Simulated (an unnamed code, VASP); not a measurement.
**Cu3N: VASP beside the unnamed code**

Wanted: the spread between two codes on one cell, functional and k mesh. The cell is taken from a series of VASP runs on this material, whose earlier steps may have relaxed, scaled or displaced it; both programs get it as it stands.

Method: plane waves, with VASP 6.6.1 beside it; relaxation of cell and atoms at PBEsol, in the unnamed code.

### 1. Set-up

Symmetry: Pm-3m, No. 221, cubic system. The conventional cell has a = 3.772 Å, b = 3.772 Å, c = 3.772 Å, α = 90.00°, β = 90.00°, γ = 90.00°. Cu has 2 N at 1.89 Å nearest. Nearest to N lie 6 Cu at 1.89 Å. Farther neighbours and most contacts between anions are not listed.

### 2. The unnamed code: relaxation of cell and atoms, PBEsol

The unnamed code runs on its default PAW (the set named soft_2) files.

The relaxed volume is the usual yardstick between codes: its relative difference is about their pressure difference at one cell divided by the bulk modulus.

input.yaml

```yaml
crystal:
  lattice:
    - [3.771756683, 0.0, 0.0]
    - [0.0, 3.771756683, 0.0]
    - [0.0, 0.0, 3.771756683]
  atoms:
    - { symbol: Cu, position: [0.0, 0.0, 0.5] }
    - { symbol: Cu, position: [0.0, 0.5, 0.0] }
    - { symbol: Cu, position: [0.5, 0.0, 0.0] }
    - { symbol: "N", position: [0.0, 0.0, 0.0] }
hamiltonian:
  xc: pbesol
  pseudopotentials: { kind: paw }
kpoints:
  mp_grid: { grid: [8, 8, 8] }
scf:
  occupations: { method: gaussian, width: 0.03 }
relax:
  f_tol: 0.01
  max_steps: 60
  cell: { stress_tol: 0.05 }
output:
  forces: true
  stress: true
```

Launch:

```sh
dft run input.yaml --threads 4 --pin off --max-ram 9216MiB --backend cpu --events-out ev --progress --plain --runs-dir out
```

Numbers of over 12 decimals in the logs are rounded to 6 here.

The program printed:

```text
Engine: dft, aarch64-unknown-linux-gnu
Pseudopotentials: kind: paw
Pseudopotential: Cu, paw, valence charge 19, recommended cutoff 420 eV (normal), Cu.paw
Pseudopotential: N, paw, valence charge 5, recommended cutoff 420 eV (normal), N.paw
Functional definition: PBEsol
  exchange = pbesol_x
  correlation = pbesol_c
Crystal: 4 atoms, lattice volume = 53.658 Å³
Basis set: ecut = 420 eV, 1021 PW (Γ), exchange–correlation on 54×54×54 points (8 copies of the dense FFT grid, shifted against one another)
Bands: 38, of which v1, the nominal top of the filled ones, is band 31 counted from 1 (30 counted from 0)
Symmetry: 48 space group operations
Space group: Pm-3m (ITA 221), of the structure as read, at distance tolerance 3.8e-5 Å
k-points: 35 of 512
Non-local potential: Cu, projectors of the file, l = 0: 3, l = 1: 2, l = 2: 3, l = 3: 1
Non-local potential: N, projectors of the file, l = 0: 2, l = 1: 2, l = 2: 1
PAW form: soft (Blöchl's): semilocal exchange-correlation on the pseudo side does not see the compensation charge
PAW frozen core: Cu, regenerated for the run's functional, and the local potential with it (the file was generated under x = pbe(κ = 0.804, μ = 0.219515), c = pbe(β = 0.066725))
PAW frozen core: N, regenerated for the run's functional, and the local potential with it (the file was generated under x = pbe(κ = 0.804, μ = 0.219515), c = pbe(β = 0.066725))
PAW one-centre angular grid: Cu, 590 points (default); XC on 64 Gauss nodes
PAW one-centre angular grid: N, 110 points (default); XC on 64 Gauss nodes
Initial density: superposition of atomic densities (neutral atoms: chi_scale 0, normalization atom), corrected by the library's trained network
Initial wavefunctions: pseudopotential atomic-orbital guess
Functional: x = pbesol(κ = 0.804, μ = 0.123457), c = pbesol(β = 0.046)
SCF iter   1: F=—  HF=-20143.685990 eV  |F-HF|=—  |Δ(HF+E_count)|=         —  Δρ=1.38e-2  dr2=7.08e-2  ethr=1.77e-3  ⟨swp⟩=6.0  Hψ=4701  notcnv=0  defer=2
preconditioner: auto → Resta (q_TF=auto, 2.795 Å⁻¹)  ε∞=11.1  [insulator: Δε(μ)=0.059 eV  Ē_g=9.823 eV  σ=0.030 eV  W_gap=0.83  n_scr=18 (ndim 8)  ℏωp=31.2 eV  f_vac=0.114  D(μ)=0.48/eV (n_scr^D=0)  ε∞_Penn≈11.1]
SCF iter   2: F=—  HF=-20143.676572 eV  |F-HF|=—  |Δ(HF+E_count)|=   9.42e-3  Δρ=8.51e-3  dr2=2.24e-2  ethr=1.14e-4  ⟨swp⟩=2.5  Hψ=2442  notcnv=0  defer=70
SCF iter   3: F=—  HF=-20143.669432 eV  |F-HF|=—  |Δ(HF+E_count)|=   7.14e-3  Δρ=2.30e-3  dr2=2.18e-3  ethr=3.61e-5  ⟨swp⟩=2.3  Hψ=2104  notcnv=0  defer=70
SCF iter   4: F=—  HF=-20143.669103 eV  |F-HF|=—  |Δ(HF+E_count)|=   3.30e-4  Δρ=6.66e-4  dr2=2.29e-4  ethr=3.52e-6  ⟨swp⟩=2.3  Hψ=1825  notcnv=0  defer=70
SCF iter   5: F=—  HF=-20143.669082 eV  |F-HF|=—  |Δ(HF+E_count)|=   2.09e-5  Δρ=2.06e-4  dr2=1.98e-5  ethr=3.70e-7  ⟨swp⟩=2.0  Hψ=1598  notcnv=0  defer=70
SCF iter   6: F=—  HF=-20143.669094 eV  |F-HF|=—  |Δ(HF+E_count)|=   1.27e-5  Δρ=5.21e-5  dr2=1.73e-6  ethr=3.19e-8  ⟨swp⟩=2.0  Hψ=1853  notcnv=0  defer=70
SCF iter   7: F=—  HF=-20143.669094 eV  |F-HF|=—  |Δ(HF+E_count)|=   2.20e-7  Δρ=3.05e-5  dr2=4.86e-7  ethr=2.80e-9  ⟨swp⟩=2.0  Hψ=1344  notcnv=0  defer=70
SCF iter   8: F=-20143.669094 eV  HF=-20143.669094 eV  |F-HF|=1.31e-8  |Δ(HF+E_count)|=   2.56e-8  Δρ=5.12e-6  dr2=1.46e-8  ethr=1.61e-10  ⟨swp⟩=3.0  Hψ=4979  notcnv=0
SCF 1 converged in 8 iterations: F = -20143.669094 eV  dr2 = 1.46e-8
  greatest PAW one-centre occupation: 1.000 electrons in one spin orbital (limit 2), on the Cu atom at site 2 (counted from 0), in its partial waves of l = 0
relax step   1: F+E_penalty+E_count = -20143.66909406 eV  Δ(F+E_penalty+E_count) = +0.000e0 eV  max|allowed force component| = 1.930e-28 eV/Å  Δτ_max = 0.0000 Å  P = -0.631 GPa  Ω = 53.658 Å³  (8 SCF iters, dr2 threshold 1.00e-7 eV, accepted)
[...]
relax step   2: F+E_penalty+E_count = -20143.66960130 eV  Δ(F+E_penalty+E_count) = -5.072e-4 eV  max|allowed force component| = 1.367e-29 eV/Å  Δτ_max = 0.0000 Å  P = -0.364 GPa  Ω = 53.549 Å³  energy of the carried Pulay correction = +1.708e-4 eV  (5 SCF iters, dr2 threshold 4.00e-7 eV, accepted)
[...]
relax step   3: F+E_penalty+E_count = -20143.67000085 eV  Δ(F+E_penalty+E_count) = -3.995e-4 eV  max|allowed force component| = 2.691e-29 eV/Å  Δτ_max = 0.0000 Å  P = -0.001 GPa  Ω = 53.403 Å³  energy of the carried Pulay correction = +4.025e-4 eV  (6 SCF iters, dr2 threshold 3.31e-7 eV, accepted)
[...]
relax step   4: F+E_penalty+E_count = -20143.66961205 eV  Δ(F+E_penalty+E_count) = +3.888e-4 eV  max|allowed force component| = 6.294e-29 eV/Å  Δτ_max = 0.0000 Å  P = -0.008 GPa  Ω = 53.403 Å³  stress off target by 8.33e-3 GPa  SCF on the basis re-selected at this cell (its energy is not comparable with the rows above)  (8 SCF iters)
basis re-selected at this cell: Δ(F+E_penalty+E_count) = +3.888e-4 eV, ΔP = -0.007 GPa vs the last step (what re-selecting the basis moved, of the pressure what is left beyond the Pulay correction that the steps carried, after the strain that the cell walked since its last selection, with what the two solves' SCF thresholds leave and, on support functions, any second-order correction that the steps lacked; it is no m [...]
SCF converged after 8 iterations
Free energy (F): -20143.669612 eV
Harris-Foulkes:  -20143.669612 eV  (|F-HF|=3.64e-12)
Internal energy: -20143.669428 eV  (E = F + TS)
E sigma→0 (E₀):  -20143.669520 eV
Entropy (-TS):   -0.000184 eV (-0.046 meV/atom)
Fermi energy:    11.690529 eV
--- Per-component energies (eV) ---
  E_band       = -1364.808238
  E_kinetic    = 1029.387790
  E_local      = -15263.201827  (includes V_loc(G=0)·N_el)
  E_nonlocal   = 1230.905533
  E_hartree    = 6717.946933
  E_xc         = -323.594383
  E_vxc        = -418.241805  (∫ρ·V_xc dr)
  E_paw        = -5008.368171  (= ΣΔE_a)
  E_vpaw       = -1379.552378  (= ΣTr[D̂ρ^β])
  E_aug_tail   = 0.000598  (compensation charges beyond the density's cutoff)
  E_ewald      = -8527.392605
  E_core_change = 0.646705  (= ΣΔE_core)
  E_smearing   = -0.000184  (= −TS)
  E_closure    = -0.000000  (closes the sum)
  Σ components = -20143.669612   (vs F -20143.669612, Δ=0.00e0)
--- Forces (eV/Å), atoms counted from 1 ---
  atom   1  Cu     0.00000000     0.00000000     0.00000000
  atom   2  Cu     0.00000000     0.00000000    -0.00000000
  atom   3  Cu     0.00000000     0.00000000     0.00000000
  atom   4  N      0.00000000    -0.00000000     0.00000000
  max |Σ_I F_I| component: 8.48e-29 eV/Å
--- Stress (GPa, compression-positive) ---
       -0.008328       0.000000       0.000000
        0.000000      -0.008328       0.000000
        0.000000      -0.000000      -0.008328
  P = ⅓ Tr σ = -0.0083 GPa (-0.083 kbar)
--- Relaxed structure (3 steps of the walk, 3 accepted, 1 SCFs on fresh bases) ---
  F+E_penalty+E_count = -20143.66961205 eV   max|allowed force component| = 6.294e-29 eV/Å   (the final SCF, on the basis selected at the relaxed cell)
  cell:  # Å, volume = 53.4029 Å³
    - [3.765779, 0, 0]
    - [0, 3.765779, 0]
    - [0, 0, 3.765779]
  atoms:
    - { symbol: Cu, position: [0, 0, 0.500000] }
    - { symbol: Cu, position: [0, 0.500000, 0] }
    - { symbol: Cu, position: [0.500000, 0, 0] }
    - { symbol: N, position: [0, 0, 0] }
```

Elapsed: 3.8 s, on 4 threads of Arm Neoverse V2, shared host; peak memory 0.33 GiB.

### 3. VASP: relaxation of cell and atoms, PBEsol

The same cell, functional, mesh and smearing now go to VASP, with its own data sets and cutoff.

Lines of VASP's logs that name or quote its potential files are left out.

INCAR

```
SYSTEM = Cu3N
PREC = Accurate
ENCUT = 520
EDIFF = 1E-07
NELM = 100
ISMEAR = 0
SIGMA = 0.03
LREAL = .FALSE.
ALGO = Normal
GGA = PS
NBANDS = 25
LASPH = .TRUE.
LORBIT = 11
LWAVE = .FALSE.
LCHARG = .FALSE.
KPAR = 4
IBRION = 2
NSW = 50
ISIF = 3
EDIFFG = -0.005
```

POSCAR

```
Cu3N
1.0
    3.7717566830      0.0000000000      0.0000000000
    0.0000000000      3.7717566830      0.0000000000
    0.0000000000      0.0000000000      3.7717566830
Cu N
3 1
Direct
    0.0000000000      0.0000000000      0.5000000000
    0.0000000000      0.5000000000      0.0000000000
    0.5000000000      0.0000000000      0.0000000000
    0.0000000000      0.0000000000      0.0000000000
```

KPOINTS

```
Automatic mesh
0
Gamma
8 8 8
0 0 0
```

PAW data sets: Cu and N (PBE family, release 64).

Launch:

```sh
mpirun -np 4 vasp_std
```

The program printed:

```text
[banner, memory and clock lines left out]
running    4 mpi-ranks, on    1 nodes
 distrk:  each k-point on    1 cores,    4 groups
 distr:  one band on    1 cores,    1 groups

 POSCAR found type information on POSCAR CuN
 POSCAR found :  2 types and       4 ions
|                                                                             |
|               ----> ADVICE to this user running VASP <----                  |
|                                                                             |
|     You enforced a specific xc type in the INCAR file but a different       |
|     [... a line on the potential file left out ...]
|     I HOPE YOU KNOW WHAT YOU ARE DOING!                                     |
|                                                                             |

 LDA part: xc-table for (Slater+PW92), standard interpolation
 POSCAR, INCAR and KPOINTS ok, starting setup
 FFT: planning ... GRIDC
 FFT: planning ... GRID_SOFT
 FFT: planning ... GRID
 WAVECAR not read
 entering main loop
       N       E                     dE             d eps       ncg     rms          rms(c)
DAV:   1     0.292986345375E+03    0.29299E+03   -0.17716E+04  1758   0.242E+03
DAV:   2     0.856936215688E+01   -0.28442E+03   -0.27446E+03  1752   0.390E+02
DAV:   3    -0.242583394787E+02   -0.32828E+02   -0.31751E+02  2419   0.162E+02
DAV:   4    -0.253864765775E+02   -0.11281E+01   -0.11202E+01  2533   0.326E+01
DAV:   5    -0.253955884856E+02   -0.91119E-02   -0.91090E-02  2477   0.304E+00    0.166E+01
DAV:   6    -0.231236779020E+02    0.22719E+01   -0.47058E+01  2268   0.155E+02    0.107E+01
DAV:   7    -0.204475264950E+02    0.26762E+01   -0.11342E+01  2119   0.846E+01    0.259E+00
DAV:   8    -0.204679025006E+02   -0.20376E-01   -0.79439E-01  2400   0.738E+00    0.146E+00
DAV:   9    -0.204380124724E+02    0.29890E-01   -0.39053E-02  2343   0.284E+00    0.334E-01
DAV:  10    -0.204368885732E+02    0.11239E-02   -0.12001E-02  2373   0.188E+00    0.136E-01
DAV:  11    -0.204365765163E+02    0.31206E-03   -0.18921E-03  2688   0.812E-01    0.514E-02
DAV:  12    -0.204365244829E+02    0.52033E-04   -0.25988E-04  2797   0.184E-01    0.162E-02
DAV:  13    -0.204365272504E+02   -0.27675E-05   -0.37731E-05  2249   0.523E-02    0.714E-03
DAV:  14    -0.204365269288E+02    0.32155E-06   -0.27092E-06  2259   0.173E-02    0.293E-03
DAV:  15    -0.204365267056E+02    0.22323E-06   -0.11742E-06  2616   0.198E-02    0.183E-03
DAV:  16    -0.204365267272E+02   -0.21611E-07   -0.54620E-08   978   0.337E-03
   1 F= -.20436527E+02 E0= -.20436479E+02  d E =-.204365E+02
 curvature:   0.00 expect dE= 0.000E+00 dE for cont linesearch  0.000E+00
 trial: gam= 0.00000 g(F)=  0.000E+00 g(S)=  0.995E-05 ort = 0.000E+00 (trialstep = 0.100E+01)
 search vector abs. value=  0.995E-05
 reached required accuracy - stopping structural energy minimisation
```

Hardware: 4 MPI ranks of AMD EPYC 7R43 (Zen 3), shared host.

From OUTCAR (step 3):

```text
ion  position               nearest neighbor table
   1  0.000  0.000  0.500-   4 1.89   4 1.89   2 2.67   2 2.67   3 2.67   3 2.67   2 2.67   2 2.67
                             3 2.67   3 2.67
   2  0.000  0.500  0.000-   4 1.89   4 1.89   1 2.67   1 2.67   1 2.67   3 2.67   3 2.67   1 2.67
                             3 2.67   3 2.67
   3  0.500  0.000  0.000-   4 1.89   4 1.89   1 2.67   1 2.67   2 2.67   1 2.67   2 2.67   2 2.67
                             1 2.67   2 2.67
   4  0.000  0.000  0.000-   1 1.89   2 1.89   3 1.89   1 1.89   2 1.89   3 1.89

  LATTYP: Found a simple cubic cell.
 ALAT       =     3.7717566830

 Subroutine GETGRP returns: Found 48 space group operations
 (whereof 48 operations were pure point group operations)

The static configuration has the point symmetry O_h .

 Found     35 irreducible k-points:

   k-points           NKPTS =     35   k-points in BZ     NKDIM =     35   number of bands    NBANDS=     25

   dimension x,y,z NGX =    28 NGY =   28 NGZ =   28
   dimension x,y,z NGXF=    56 NGYF=   56 NGZF=   56

   ENCUT  =  520.0 eV  38.22 Ry    6.18 a.u.   7.01  7.01  7.01*2*pi/ulx,y,z

   NELECT =      38.0000    total number of electrons

 k-points in reciprocal lattice and weights: Automatic mesh
   0.00000000  0.00000000  0.00000000       0.002
   0.12500000  0.00000000  0.00000000       0.012
   0.25000000  0.00000000  0.00000000       0.012
   0.37500000  0.00000000  0.00000000       0.012
   0.50000000  0.00000000  0.00000000       0.006
   0.12500000  0.12500000  0.00000000       0.023
   0.25000000  0.12500000  0.00000000       0.047
   0.37500000  0.12500000  0.00000000       0.047
   0.50000000  0.12500000  0.00000000       0.023
[...]
0.50000000  0.50000000  0.37500000       0.012
   0.50000000  0.50000000  0.50000000       0.002

 average (electrostatic) potential at core
       1 -66.0196       2 -66.0196       3 -66.0196       4 -64.8291

 E-fermi :   5.1523

 k-point     1 :       0.0000    0.0000    0.0000
  band No.  band energies     occupation
    ...
     15       2.6705      2.00000
     16       3.2218      2.00000
     17       3.2218      2.00000
     18       3.2218      2.00000
     19       3.2656      2.00000
     20       6.2058      0.00000
     21      10.5058      0.00000
     22      10.5058      0.00000
     23      11.7392      0.00000
     24      11.7392      0.00000
    ...

 k-point     2 :       0.1250    0.0000    0.0000
  band No.  band energies     occupation
    ...
     15       2.6720      2.00000
     16       3.2219      2.00000
     17       3.2249      2.00000
     18       3.2674      2.00000
     19       3.2674      2.00000
     20       6.3819      0.00000
     21       9.7357      0.00000
     22      10.6016      0.00000
     23      11.8161      0.00000
     24      11.8161      0.00000
    ...

 k-point     3 :       0.2500    0.0000    0.0000
  band No.  band energies     occupation
    ...
     15       2.7913      2.00000
     16       3.1083      2.00000
     17       3.2221      2.00000
     18       3.4009      2.00000
     19       3.4009      2.00000
     20       6.7062      0.00000
     21       8.8724      0.00000
     22      10.9026      0.00000
     23      12.0150      0.00000
     24      12.0150      0.00000
    ...

  Total       -0.0165827     -0.0165827     -0.0165827      0.0000000      0.0000000      0.0000000
  in kB       -0.4951478     -0.4951478     -0.4951478      0.0000000      0.0000000      0.0000000
  external PRESSURE =      -0.4951478 kB  Pullay stress =       0.0000000 kB

  energy-cutoff  :      520.00
  volume of cell :       53.66
      direct lattice vectors                 reciprocal lattice vectors
     3.771756683  0.000000000  0.000000000     0.265128449  0.000000000  0.000000000
     0.000000000  3.771756683  0.000000000     0.000000000  0.265128449  0.000000000
     0.000000000  0.000000000  3.771756683     0.000000000  0.000000000  0.265128449

 POSITION                                       TOTAL-FORCE (eV/Angst)
 -----------------------------------------------------------------------------------
      0.00000      0.00000      1.88588         0.000000      0.000000      0.000000
      0.00000      1.88588      0.00000         0.000000      0.000000      0.000000
      1.88588      0.00000      0.00000         0.000000      0.000000      0.000000
      0.00000      0.00000      0.00000         0.000000      0.000000      0.000000
 -----------------------------------------------------------------------------------
    total drift:                                0.000000      0.000000     -0.000000

  FREE ENERGIE OF THE ION-ELECTRON SYSTEM (eV)
  ---------------------------------------------------
  free  energy   TOTEN  =       -20.4365267272 eV

  energy  without entropy=      -20.4364322564  energy(sigma->0) =      -20.43647949

 reached required accuracy - stopping structural energy minimisation

 total charge
# of ion       s       p       d       tot
------------------------------------------
    1        0.438   0.410   9.225  10.072
    2        0.438   0.410   9.225  10.072
    3        0.438   0.410   9.225  10.072
    4        1.196   2.532   0.000   3.728
--------------------------------------------------
tot          2.509   3.763  27.674  33.945

[... 3 further parts left out ...]
```

CONTCAR:

```
Cu3N
   1.00000000000000
     3.7717566830000000    0.0000000000000000    0.0000000000000000
     0.0000000000000000    3.7717566830000000    0.0000000000000000
     0.0000000000000000    0.0000000000000000    3.7717566830000000
  Cu              N
     3     1
Direct
     0.0000000000000000    0.0000000000000000    0.5000000000000000
     0.0000000000000000    0.5000000000000000    0.0000000000000000
     0.5000000000000000    0.0000000000000000    0.0000000000000000
     0.0000000000000000    0.0000000000000000    0.0000000000000000
```

This run has no spin polarisation, so a moment on Cu, if there is one, isn't seen. The gap is under twice the smearing width, so the edge states are partly filled and the run can't tell a small gap from a semimetal.

### 4. Comparison

Known differences besides the potentials themselves: both relaxations stop at a tolerance, which leaves soft axes loose, and VASP keeps its plane-wave basis; the data sets hold 62 valence electrons in the unnamed code (default PAW (the set named soft_2) files) and 38 in VASP; the cutoff is 420 eV in the unnamed code and 520 eV in VASP; the unnamed code makes its cores anew for this functional, VASP keeps those of its PBE data sets; the unnamed code adds a Pulay correction to the stress that steers its cell, VASP none. Total energies have different zeros and are not compared.

Both answers:

| quantity | unnamed code | VASP | difference |
| --- | --- | --- | --- |
| volume (Å³) | 53.40 | 53.66 | -0.47 % |
| edge a after relaxation, in the typed setting (Å) | 3.766 | 3.772 | -0.16 % |

The walks stopped with -0.01 GPa left in the unnamed code and -0.05 GPa in VASP; each walk ends within a tolerance, so the volume difference is uncertain by about these residues over the bulk modulus, most in soft cells.

### 5. Outcome

```json
{
  "difference in volume (relaxation of cell and atoms, PBEsol)": "-0.47 %"
}
```

In words: The difference in volume is -0.47 % (relaxation of cell and atoms, PBEsol), within the 1.2 % picked in this series as the mark of a large difference, as far as the stopping tolerances let one tell. How closely two codes agree says nothing of how well the functional describes the real material.

[Lines on the potential files, build, host, timing and source positions are cut from VASP's logs without a mark.]

[Logs are printed without paths, hosts, clocks, repeated set-up lines and the standing remarks that a program may print on its own settings, such as how far it seeks lower states.]

[Hosts, paths, dates, database ids (printed as entryN), source tags and the programs' standing remarks are cut or masked in the printed files.]
